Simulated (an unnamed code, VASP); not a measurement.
# Cross-check of AlCo between VASP and the unnamed code, part 2 of 2

One calculation is typed for both programs; each brings its own data sets. How far apart do they land? The cell is taken from a series of runs on this material, whose earlier steps may have relaxed, scaled, displaced or heated it; both programs get it as it stands.

VASP 6.6.1 and the unnamed code.

So far: The starting structure; VASP: zone-centre phonons, LDA.

### Step 3. The unnamed code: zone-centre phonons, LDA

Level of this step: the unnamed code beside VASP: Kohn-Sham DFT, plane waves, LDA (unnamed code).

The unnamed code runs on its PAW soft_1 files.

The same cell, functional (in two slightly different forms), mesh and smearing now go to the unnamed code, which takes its cutoff from its data sets.

File input.yaml:

```yaml
crystal:
  lattice:
    - [2.83229769, 0.0448365477, 0.0]
    - [0.0448365477, 2.83229769, 0.0]
    - [0.0, 0.0, 2.7653289447]
  atoms:
    - { symbol: Al, position: [0.0, 0.0, 0.0] }
    - { symbol: Co, position: [0.5, 0.5, 0.5] }
kpoints:
  mp_grid: { grid: [16, 16, 16] }
hamiltonian:
  xc: lda
  pseudopotentials: { kind: paw, paw: { folder: soft_1 }, xc_functional: pbe }
scf:
  occupations: { method: methfessel_paxton, width: 0.2 }
output:
  eigenvalues: true
phonons:
  method: dfpt
```

The run is started by

```console
$ dft run input.yaml --threads 4 --pin off --max-ram 10240MiB --backend cpu --events-out ev --progress --plain --runs-dir out
```

Numbers of over 12 decimals in the logs are rounded to 6 here.

The program printed:

```text
zone centre: on kpoints.mp_grid the ground state, and the responses unless they are solved on pairs of k-points, stand on 1170 of the mesh's 4096 k-points, reduced under 4 symmetry operations, with k and −k counted as one. Each operation leaves every solved displacement unchanged or reverses it
Engine: dft, aarch64-unknown-linux-gnu
Pseudopotentials: kind: paw
Pseudopotential: Al, paw, valence charge 3, recommended cutoff 420 eV (normal), soft_1/Al.paw
Pseudopotential: Co, paw, valence charge 17, recommended cutoff 420 eV (normal), soft_1/Co.paw
Functional definition: SPW92
  exchange = slater_x
  correlation = pw_c
Crystal: 2 atoms, lattice volume = 22.178 Å³
Basis set: ecut = 420 eV, 449 PW (Γ), exchange–correlation on 40×40×40 points (8 copies of the dense FFT grid, shifted against one another)
Bands: 14, of which v1, the nominal top of the filled ones, is band 10 counted from 1 (9 counted from 0)
Symmetry: 8 space group operations
k-points: 1170 of 4096 (irreducible under 4 space group operations)
Non-local potential: Al, projectors of the file, l = 0: 2, l = 1: 2, l = 2: 1
Non-local potential: Co, projectors of the file, l = 0: 3, l = 1: 2, l = 2: 3, l = 3: 1
PAW form: soft (Blöchl's): semilocal exchange-correlation on the pseudo side does not see the compensation charge
PAW frozen core: Al, regenerated for the run's functional, and the local potential with it (the file was generated under x = pbe(κ = 0.804, μ = 0.219515), c = pbe(β = 0.066725))
PAW frozen core: Co, regenerated for the run's functional, and the local potential with it (the file was generated under x = pbe(κ = 0.804, μ = 0.219515), c = pbe(β = 0.066725))
PAW one-centre angular grid: Al, 110 points (default); XC on 64 Gauss nodes
PAW one-centre angular grid: Co, 590 points (default); XC on 64 Gauss nodes
Initial density: superposition of atomic densities (chi_scale 0.1, normalization cell, long waves kept (reshape's long-wave potential 0.00 eV rms))
Initial wavefunctions: pseudopotential atomic-orbital guess
Functional: x = slater, c = lda
SCF iter   1: F=—  HF=-5577.239245 eV  |F-HF|=—  |Δ(HF+E_count)|=         —  Δρ=7.31e-2  dr2=1.06e0  ethr=3.10e-3  ⟨swp⟩=4.1  Hψ=74519  notcnv=0
preconditioner: auto → none  [metal: Δε(μ)=0.003 eV  Ē_g=8.801 eV  σ=0.200 eV  W_gap=0.01  n_scr=6 (ndim 8)  ℏωp=27.3 eV  f_vac=0.000  D(μ)=0.92/eV (n_scr^D=6)  sad-step TF]
SCF iter   2: F=—  HF=-5577.201296 eV  |F-HF|=—  |Δ(HF+E_count)|=   3.79e-2  S|Δr|=    0.00e0  Δρ=8.01e-2  dr2=1.26e0  ethr=3.10e-3  ⟨swp⟩=1.0  Hψ=25740  notcnv=0
SCF iter   3: F=—  HF=-5576.989632 eV  |F-HF|=—  |Δ(HF+E_count)|=   2.12e-1  S|Δr|=    0.00e0  Δρ=1.40e-2  dr2=3.77e-2  ethr=3.10e-3  ⟨swp⟩=2.5  Hψ=24806  notcnv=0
SCF iter   4: F=—  HF=-5576.982575 eV  |F-HF|=—  |Δ(HF+E_count)|=   7.06e-3  S|Δr|=    0.00e0  Δρ=4.78e-3  dr2=4.11e-3  ethr=1.89e-4  ⟨swp⟩=1.0  Hψ=25181  notcnv=0  defer=18
SCF iter   5: F=—  HF=-5576.981487 eV  |F-HF|=—  |Δ(HF+E_count)|=   1.09e-3  S|Δr|=    0.00e0  Δρ=7.04e-4  dr2=9.78e-5  ethr=2.05e-5  ⟨swp⟩=1.4  Hψ=17791  notcnv=0  defer=18
SCF iter   6: F=—  HF=-5576.981454 eV  |F-HF|=—  |Δ(HF+E_count)|=   3.36e-5  S|Δr|=    0.00e0  Δρ=5.86e-5  dr2=5.31e-7  ethr=4.89e-7  ⟨swp⟩=2.3  Hψ=21359  notcnv=0  defer=18
SCF iter   7: F=—  HF=-5576.981450 eV  |F-HF|=—  |Δ(HF+E_count)|=   3.60e-6  S|Δr|=    0.00e0  Δρ=6.52e-6  dr2=4.56e-9  ethr=2.65e-9  ⟨swp⟩=2.2  Hψ=24031  notcnv=0  defer=18
SCF iter   8: F=—  HF=-5576.981450 eV  |F-HF|=—  |Δ(HF+E_count)|=   4.20e-9  S|Δr|=    0.00e0  Δρ=9.26e-7  dr2=1.02e-10  ethr=2.28e-11  ⟨swp⟩=2.1  Hψ=27841  notcnv=0  defer=18
SCF iter   9: F=-5576.981450 eV  HF=-5576.981450 eV  |F-HF|=4.55e-12  |Δ(HF+E_count)|=  7.09e-11  S|Δr|=    0.00e0  Δρ=1.43e-7  dr2=3.30e-12  ethr=1.00e-12  ⟨swp⟩=5.1  Hψ=69283  notcnv=0
SCF 1 converged in 9 iterations: F = -5576.981450 eV  dr2 = 3.30e-12
  greatest PAW one-centre occupation: 1.001 electrons in one spin orbital (limit 2), on the Co atom at site 1 (counted from 0), in its partial waves of l = 1
DFPT response loops at Γ: preconditioner auto → Kerker (q_TF=auto, 2.682 Å⁻¹) (partly filled bands, converged f_vac=0.000); β = 1.00, the filter's whole step (`scf.mixing.beta` (0.50) is not read by the response loops under this deck's `scf.mixing.preconditioner`; to damp them name `kerker` or `kerker_dos`, under which they read `scf.mixing.beta`, and type it under 1.00, their step now; both keys bind the ground state too); Broyden in place of MSR1
SCF converged after 9 iterations
Stability not checked: this state was not tested for a lower state beside it, because cold or Methfessel-Paxton smearing, or corrected tetrahedra, fill the levels in a way that the test cannot read (fill_not_monotonic; see scf.lower_state_search)
Free energy (F): -5576.981450 eV
Harris-Foulkes:  -5576.981450 eV  (|F-HF|=4.55e-12)
Internal energy: -5576.981995 eV  (E = F + TS)
E sigma→0 (E₀):  -5576.981586 eV
Entropy (-TS):   0.000545 eV (0.272 meV/atom)
Fermi energy:    14.874088 eV
Step filling:    the computed levels leave a gap of 0.0010 eV = 0.0 smearing widths at the electron count; against every level under it full and every level over it empty, smearing changes F+E_penalty+E_count by +0.415 meV and its σ→0 estimate by +0.279 meV
--- Per-component energies (eV) ---
  E_band       = -273.833802
  E_kinetic    = 324.116511
  E_local      = -3445.651493  (includes V_loc(G=0)·N_el)
  E_nonlocal   = 453.589519
  E_hartree    = 1557.546974
  E_xc         = -132.146602
  E_vxc        = -151.888998  (∫ρ·V_xc dr)
  E_paw        = -1958.872335  (= ΣΔE_a)
  E_vpaw       = -569.093124  (= ΣTr[D̂ρ^β])
  E_aug_tail   = -0.000037  (compensation charges beyond the density's cutoff)
  E_ewald      = -2376.038498
  E_core_change = 0.473968  (= ΣΔE_core)
  E_smearing   = 0.000545  (= −TS)
  E_closure    = -0.000000  (closes the sum)
  Σ components = -5576.981450   (vs F -5576.981450, Δ=0.00e0)
--- Band table (eV; the first three rows and the last of 1170) ---
  k-point 0: bands = [... 6 lower, 11.7044, 13.9550, 14.0145, 14.1117, 20.6436, 20.8303, 21.6260, 23.7666]
  k-point 1: bands = [... 6 lower, 11.7054, 13.9604, 13.9647, 14.0650, 20.7579, 20.7692, 20.9398, 23.7557]
  k-point 2: bands = [... 6 lower, 11.7607, 13.8288, 13.9371, 13.9757, 19.3320, 21.0874, 21.2565, 23.7232]
  k-point 1169: bands = [... 6 lower, 10.8143, 14.5942, 14.6900, 17.0155, 17.2837, 17.4833, 19.3514, 20.3147]
--- Phonons (Γ-DFPT): 4 representative perturbations + reference, on 1170 of 4096 k-points (Σ response iterations 12) ---
  k mesh reduced under 4 symmetry operations, with k and −k counted as one. Each operation leaves every solved displacement unchanged or reverses it
  ASR residual: 1.905e-5 → 0.000e0 eV/Å²; symmetrization residual: 1.881e-6 eV/Å²
  ASR residual per site (eV/Å²): 1.12e-5 1.90e-5
  Γ frequencies (cm⁻¹): 0.00 0.00 0.00 310.30 335.46 358.51
  non-analytic LO–TO correction: not included (Born effective charges unavailable; polar crystals: no LO–TO splitting at Γ)
```

Wall time 29 s (4 threads of Arm Neoverse V2, shared host); peak memory 1.3 GiB.

The column dr2 measures how far the density is from self-consistency, as an energy; F and HF (Harris–Foulkes) agree once it is small.

### Step 4. Differences

Known differences besides the potentials themselves: the data sets hold 20 valence electrons in the unnamed code (on its PAW soft_1 files) and 12 in VASP; the cutoff is 420 eV in the unnamed code and 600 eV in VASP; VASP's log shows a relativistic correction to its local exchange, the unnamed code's none. Total energies have different zeros and are not compared.

Both answers:

| quantity | unnamed code | VASP | difference |
| --- | --- | --- | --- |
| optical mode 1 (cm⁻¹) | 310.3 | 312.0 | -0.55 % |
| optical mode 2 (cm⁻¹) | 335.5 | 337.1 | -0.50 % |
| optical mode 3 (cm⁻¹) | 358.5 | 360.5 | -0.54 % |

Modes are paired by rising frequency, not by their patterns, so a pair may set unlike modes beside each other; they are those without the splitting of longitudinal modes.

### Step 5. Summary of results

```json
{
 "r.m.s. difference of the optical zone-centre modes, each program's sorted by frequency (zone-centre phonons, LDA)": "1.8 cm⁻¹",
 "difference in optical mode 1 (zone-centre phonons, LDA)": "-0.6 %"
}
```

**Reading.** The r.m.s. difference of the optical zone-centre modes, each program's sorted by frequency is 1.8 cm⁻¹ (zone-centre phonons, LDA). The data sets hold unlike numbers of valence electrons (20 in the unnamed code and 12 in VASP), so part of the differences may come from the potentials. Among the rows given in per cent, the largest difference of the zone-centre phonons, LDA pair is in optical mode 1, -0.6 %. Such differences can come from data sets, numerical settings and the points named under the comparisons, not from the functional's error against experiment.

[Lines on the potential files, build, host, timing and source positions are cut from VASP's logs without a mark.]

[Logs are printed without paths, hosts, clocks, repeated set-up lines and the standing remarks that a program may print on its own settings, such as how far it seeks lower states.]

[Hosts, paths, dates, database ids (printed as entryN), source tags and the programs' standing remarks are cut or masked in the printed files.]

[VASP runs that did not converge can be left out without a line of their own.]
